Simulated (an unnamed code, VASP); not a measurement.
# Cross-check of LiPb between VASP and the unnamed code, part 2 of 2

Wanted: the spread between two codes on one cell, functional and k mesh. The cell is taken from a series of runs on this material, whose earlier steps may have relaxed, scaled, displaced or heated it; both programs get it as it stands.

VASP 6.6.1 and the unnamed code.

So far: Set-up; VASP: zone-centre phonons, PBEsol.

## Step 3: unnamed code: zone-centre phonons, PBEsol

Level of this step: the unnamed code beside VASP: Kohn-Sham DFT, plane waves, PBEsol (unnamed code).

Unnamed-code runs on norm-conserving files, of PseudoDojo where its log says so.

The same cell, functional, mesh and smearing now go to the unnamed code, which takes its cutoff from its data sets.

input.yaml

```yaml
crystal:
  lattice:
    - [3.4783280168, 0.0, 0.0]
    - [0.0, 3.4783280168, 0.0]
    - [0.0, 0.0, 3.4783280168]
  atoms:
    - { symbol: Li, position: [0.5, 0.5, 0.5] }
    - { symbol: Pb, position: [0.0, 0.0, 0.0] }
kpoints:
  mp_grid: { grid: [12, 12, 12] }
hamiltonian:
  xc: pbesol
  pseudopotentials: { kind: nc, accuracy: standard }
scf:
  occupations: { method: methfessel_paxton, width: 0.15 }
output:
  eigenvalues: true
phonons:
  method: dfpt
  qmesh: [4, 4, 4]
  temperatures: { t_max: 1000, t_step: 50 }
  qpath:
    path:
      - [[0.0, 0.0, 0.0], [0.0, 0.5, 0.0], [0.5, 0.5, 0.0], [0.0, 0.0, 0.0], [0.5, 0.5, 0.5], [0.0, 0.5, 0.0]]
      - [[0.5, 0.5, 0.5], [0.5, 0.5, 0.0]]
    npoints: 10
```

On the command line:

```console
$ dft run input.yaml --threads 4 --pin off --max-ram 7168MiB --backend cpu --events-out ev --progress --plain --runs-dir out
```

Numbers of over 12 decimals in the logs are rounded to 6 here.

The program printed:

```text
Engine: dft, aarch64-unknown-linux-gnu
Pseudopotentials: kind: nc
Pseudopotential: Li, nc, valence charge 3, recommended cutoff 1006.821291 eV (normal), Li.nc.paw (PseudoDojo's, or run here from an input of PseudoDojo's; its table is named by hamiltonian.pseudopotentials.accuracy)
Pseudopotential: Pb, nc, valence charge 14, recommended cutoff 850 eV (normal), Pb.nc.paw (PseudoDojo's, or run here from an input of PseudoDojo's; its table is named by hamiltonian.pseudopotentials.accuracy)
Functional definition: PBEsol
  exchange = pbesol_x
  correlation = pbesol_c
Crystal: 2 atoms, lattice volume = 42.083 Å³
Basis set: ecut = 1006.821291 eV, 2969 PW (Γ), exchange–correlation on 72×72×72 points (8 copies of the dense FFT grid, shifted against one another)
Bands: 13, of which v1, the nominal top of the filled ones, is band 9 counted from 1 (8 counted from 0)
Symmetry: 48 space group operations
k-points: 84 of 1728
Non-local potential: Li, projectors of the file, l = 0: 2, l = 1: 2
Non-local potential: Pb, projectors of the file, l = 0: 3, l = 1: 2, l = 2: 2, l = 3: 1
Initial density: superposition of atomic densities (chi_scale 0.1, normalization cell, long waves kept (reshape's long-wave potential 0.00 eV rms))
Initial wavefunctions: pseudopotential atomic-orbital guess
Functional: x = pbesol(κ = 0.804, μ = 0.123457), c = pbesol(β = 0.046)
SCF iter   1: F=—  HF=-2094.200276 eV  |F-HF|=—  |Δ(HF+E_count)|=         —  Δρ=2.87e-2  dr2=4.66e-1  ethr=3.10e-3  ⟨swp⟩=5.0  Hψ=6316  notcnv=0
preconditioner: auto → none  [metal: Δε(μ)=0.057 eV  Ē_g=17.134 eV  σ=0.150 eV  W_gap=0.32  n_scr=6 (ndim 8)  ℏωp=22.2 eV  f_vac=0.000  D(μ)=0.92/eV (n_scr^D=6)  sad-step TF]
SCF iter   2: F=—  HF=-2094.053113 eV  |F-HF|=—  |Δ(HF+E_count)|=   1.47e-1  S|Δr|=    0.00e0  Δρ=1.60e-2  dr2=1.80e-1  ethr=2.74e-3  ⟨swp⟩=1.6  Hψ=1825  notcnv=0  defer=17
SCF iter   3: F=—  HF=-2093.962010 eV  |F-HF|=—  |Δ(HF+E_count)|=   9.11e-2  S|Δr|=    0.00e0  Δρ=2.31e-3  dr2=4.90e-4  ethr=1.06e-3  ⟨swp⟩=3.3  Hψ=2240  notcnv=0  defer=22
SCF iter   4: F=—  HF=-2093.961939 eV  |F-HF|=—  |Δ(HF+E_count)|=   7.06e-5  S|Δr|=    0.00e0  Δρ=1.97e-4  dr2=7.11e-6  ethr=2.88e-6  ⟨swp⟩=2.3  Hψ=2021  notcnv=0  defer=29
SCF iter   5: F=—  HF=-2093.961945 eV  |F-HF|=—  |Δ(HF+E_count)|=   5.97e-6  S|Δr|=    0.00e0  Δρ=2.10e-5  dr2=4.96e-8  ethr=4.18e-8  ⟨swp⟩=2.2  Hψ=1383  notcnv=0  defer=29
SCF iter   6: F=—  HF=-2093.961942 eV  |F-HF|=—  |Δ(HF+E_count)|=   2.74e-6  S|Δr|=    0.00e0  Δρ=8.57e-7  dr2=1.42e-10  ethr=2.91e-10  ⟨swp⟩=2.4  Hψ=1632  notcnv=0  defer=32
SCF iter   7: F=-2093.961942 eV  HF=-2093.961942 eV  |F-HF|=9.09e-13  |Δ(HF+E_count)|=  6.46e-11  S|Δr|=    0.00e0  Δρ=9.03e-8  dr2=1.41e-12  ethr=1.00e-12  ⟨swp⟩=9.1  Hψ=6341  notcnv=0
the search or the solves at the SCF's close seem to have found levels that the self-consistency loop had missed (the run counts 1). By its estimate they hold under 1e-12 electrons; where the run keeps them, the occupations were computed again with them
SCF 1 converged in 7 iterations: F = -2093.961942 eV  dr2 = 1.41e-12
phonons: the bands overlap, so this run is a metal and interpolates without the dipole-dipole term. If the crystal is really an insulator or semiconductor, its LO-TO splitting is missing
NSCF: frozen V_eff on 84 k-points
NSCF: frozen V_eff on 196 k-points
DFPT response loops at q = (0, 0, 0) (fractional): preconditioner auto → Kerker (q_TF=auto, 2.346 Å⁻¹) (partly filled bands, converged f_vac=0.000); β = 1.00, the filter's whole step (`scf.mixing.beta` (0.50) is not read by the response loops under this deck's `scf.mixing.preconditioner`; to damp them name `kerker` or `kerker_dos`, under which they read `scf.mixing.beta`, and type it under 1.00, their step now; both keys bind the ground state too); Broyden in place of MSR1
NSCF: frozen V_eff on 1176 k-points
DFPT response loops at q = (0, 0, 0.25) (fractional): mixed as the last ones told, above
NSCF: frozen V_eff on 686 k-points
DFPT response loops at q = (0, 0, -0.5) (fractional): mixed as the last ones told, above
NSCF: frozen V_eff on 2016 k-points
DFPT response loops at q = (0, 0.25, 0.25) (fractional): mixed as the last ones told, above
NSCF: frozen V_eff on 1176 k-points
DFPT response loops at q = (0, 0.25, -0.5) (fractional): mixed as the last ones told, above
NSCF: frozen V_eff on 686 k-points
DFPT response loops at q = (0, -0.5, -0.5) (fractional): mixed as the last ones told, above
NSCF: frozen V_eff on 1872 k-points
DFPT response loops at q = (0.25, 0.25, 0.25) (fractional): mixed as the last ones told, above
NSCF: frozen V_eff on 2016 k-points
DFPT response loops at q = (0.25, 0.25, -0.5) (fractional): mixed as the last ones told, above
NSCF: frozen V_eff on 1176 k-points
DFPT response loops at q = (0.25, -0.5, -0.5) (fractional): mixed as the last ones told, above
NSCF: frozen V_eff on 392 k-points
DFPT response loops at q = (-0.5, -0.5, -0.5) (fractional): mixed as the last ones told, above
SCF converged after 7 iterations
Stability not checked: this state was not tested for a lower state beside it, because cold or Methfessel-Paxton smearing, or corrected tetrahedra, fill the levels in a way that the test cannot read (fill_not_monotonic; see scf.lower_state_search)
Free energy (F): -2093.961942 eV
Harris-Foulkes:  -2093.961942 eV  (|F-HF|=9.09e-13)
Internal energy: -2093.962470 eV  (E = F + TS)
E sigma→0 (E₀):  -2093.962074 eV
Entropy (-TS):   0.000528 eV (0.264 meV/atom)
Fermi energy:    9.069749 eV
--- Per-component energies (eV) ---
  E_band       = -128.661501
  E_kinetic    = 1078.788606
  E_local      = -1275.994700  (includes V_loc(G=0)·N_el)
  E_nonlocal   = -398.606900
  E_hartree    = 416.781701
  E_xc         = -571.542376
  E_vxc        = -366.411915  (∫ρ·V_xc dr)
  E_ewald      = -1343.388803
  E_smearing   = 0.000528  (= −TS)
  E_closure    = 0.000000  (closes the sum)
  Σ components = -2093.961942   (vs F -2093.961942, Δ=0.00e0)
--- Band table (eV; the first three rows and the last of 84) ---
  k-point 0: bands = [... 5 lower, -7.6129, -1.7562, 11.3586, 11.3586, 11.3586, 14.9269, 15.6163, 15.6163]
  k-point 1: bands = [... 5 lower, -7.6123, -1.6835, 10.5358, 11.4596, 11.4596, 15.0628, 15.6747, 16.4374]
  k-point 2: bands = [... 5 lower, -7.6109, -1.4689, 9.0211, 11.7574, 11.7574, 15.1231, 15.8499, 18.2641]
  k-point 83: bands = [... 5 lower, -7.4666, 3.4259, 8.3763, 8.3763, 8.3763, 11.5447, 11.5447, 11.5447]
--- Phonons (Γ-DFPT): 2 representative perturbations + reference (Σ response iterations 6) ---
  ASR residual: 7.092e-5 → 0.000e0 eV/Å²; symmetrization residual: 1.712e-6 eV/Å²
  ASR residual per site (eV/Å²): 2.07e-5 7.09e-5
  Γ frequencies (cm⁻¹): 0.00 0.00 0.00 267.56 267.56 267.56
--- Phonons (arbitrary-q DFPT): 10 irreducible q on the 4×4×4 mesh ---
  q = [0.0000, 0.0000, 0.0000] (star 1, of the zone-centre solve; hermiticity 1.94e-6, symmetrization 7.29e-15): -0.00 -0.00 0.00 267.56 267.56 267.56
  q = [0.0000, 0.0000, 0.2500] (star 6, 4 solved perturbations in 1848 linear systems a pass and spin channel, the states on 588 of 1728 k-point pairs; hermiticity 4.97e-7, symmetrization 1.15e-12, the responses' own estimated error 1.4e-5 eV/Å²): 34.66 34.66 52.83 255.50 255.50 263.38
  q = [0.0000, 0.0000, -0.5000] (star 3, 4 solved perturbations in 1078 linear systems a pass and spin channel, the states on 343 of 1728 k-point pairs; hermiticity 5.25e-8, symmetrization 2.80e-8, the responses' own estimated error 1.7e-5 eV/Å²): 52.67 52.67 72.54 247.92 247.92 275.58
  q = [0.0000, 0.2500, 0.2500] (star 12, 4 solved perturbations in 3108 linear systems a pass and spin channel, the states on 1008 of 1728 k-point pairs; hermiticity 2.96e-7, symmetrization 2.70e-13, the responses' own estimated error 1.7e-5 eV/Å²): 31.97 45.76 70.03 254.50 256.23 271.69
  q = [0.0000, 0.2500, -0.5000] (star 12, 6 solved perturbations on 588 of 1728 k-point pairs; hermiticity 5.29e-7, symmetrization 2.36e-7, the responses' own estimated error 1.4e-5 eV/Å²): 49.24 53.76 54.05 259.46 266.74 272.35
  q = [0.0000, -0.5000, -0.5000] (star 3, 4 solved perturbations in 1078 linear systems a pass and spin channel, the states on 343 of 1728 k-point pairs; hermiticity 2.92e-8, symmetrization 6.28e-11, the responses' own estimated error 1.2e-5 eV/Å²): 34.84 34.84 54.58 269.92 285.06 285.06
  q = [0.2500, 0.2500, 0.2500] (star 8, 2 solved perturbations on 936 of 1728 k-point pairs; hermiticity 5.30e-8, symmetrization 7.39e-13, the responses' own estimated error 1.4e-5 eV/Å²): 52.19 52.19 66.92 256.11 256.11 271.06
  q = [0.2500, 0.2500, -0.5000] (star 12, 4 solved perturbations in 3108 linear systems a pass and spin channel, the states on 1008 of 1728 k-point pairs; hermiticity 5.49e-7, symmetrization 2.88e-7, the responses' own estimated error 1.4e-5 eV/Å²): 48.33 52.19 60.57 242.73 264.06 279.17
  q = [0.2500, -0.5000, -0.5000] (star 6, 4 solved perturbations in 1848 linear systems a pass and spin channel, the states on 588 of 1728 k-point pairs; hermiticity 1.06e-7, symmetrization 7.81e-9, the responses' own estimated error 1.4e-5 eV/Å²): 42.26 42.26 67.44 257.68 266.12 266.12
  q = [-0.5000, -0.5000, -0.5000] (star 1, 2 solved perturbations on 196 of 1728 k-point pairs; hermiticity 6.39e-9, symmetrization 3.19e-9, the responses' own estimated error 1.3e-5 eV/Å²): 24.98 24.98 24.98 234.84 234.84 234.84
  sum rule: each row above includes the acoustic sum rule's correction from the zone centre's row sums; it moved no ω² by more than (0.90 cm⁻¹)²
  mesh force constants: q→R imaginary residual 2.83e-18; ASR residual 7.092e-5 → 0.000e0 eV/Å²; symmetrization residual 3.997e-15 eV/Å²
  interpolated dispersion: 62 rows × 6 modes
  density of states and harmonic sums: on the 20×20×20 q-mesh, interpolated from the force constants of a 4×4×4 supercell (no non-analytic term)
  largest difference from the sums on the solved wave vectors: F 1.48e-2 eV, S 1.88e-5 and C_V 4.01e-6 eV/K
  zero-point energy: 0.058158 eV/cell   skipped modes (ω ≤ 0): 3   left out of the sums: 6.25e-5 of the cell's modes: C_V's classical limit lies that fraction below 3 k_B per atom; for a crystal, a wire or a layer, F and S can be off by more, and a phonons.interpolated_qmesh denser along its periods is the remedy for the sampling
```

Run time: 5.6 min. Hardware: 4 threads of Arm Neoverse V2, shared host; peak memory 3.4 GiB.

Reading the cycles: dr2 is the Hartree energy of the density residual (eV), the measure of convergence; HF is the Harris–Foulkes estimate of the energy, which meets the free energy F at convergence.

## Step 4: Side by side

Known differences besides the potentials themselves: VASP's run holds the zone centre alone; the cutoff is 1006.82 eV in the unnamed code and 750 eV in VASP. Total energies have different zeros and are not compared.

Both answers:

| quantity | unnamed code | VASP | difference |
| --- | --- | --- | --- |
| optical mode 1 to 3 (cm⁻¹) | 267.6 | 268.7 | -0.43 % |

Modes are paired by rising frequency, not by their patterns, so a pair may set unlike modes beside each other; they are those without the splitting of longitudinal modes.

## Step 5: Summary of results

```
r.m.s. difference of the optical zone-centre modes, each program's sorted by frequency (zone-centre phonons, PBEsol) : 1.1 cm⁻¹
```

The r.m.s. difference of the optical zone-centre modes, each program's sorted by frequency is 1.1 cm⁻¹ (zone-centre phonons, PBEsol). Such differences can come from data sets, numerical settings and the points named under the comparisons, not from the functional's error against experiment.

[Lines on the potential files, build, host, timing and source positions are cut from VASP's logs without a mark.]

[Logs are printed without paths, hosts, clocks, repeated set-up lines and the standing remarks that a program may print on its own settings, such as how far it seeks lower states.]

[Hosts, paths, dates, database ids (printed as entryN), source tags and the programs' standing remarks are cut or masked in the printed files.]

[VASP runs that did not converge can be left out without a line of their own.]
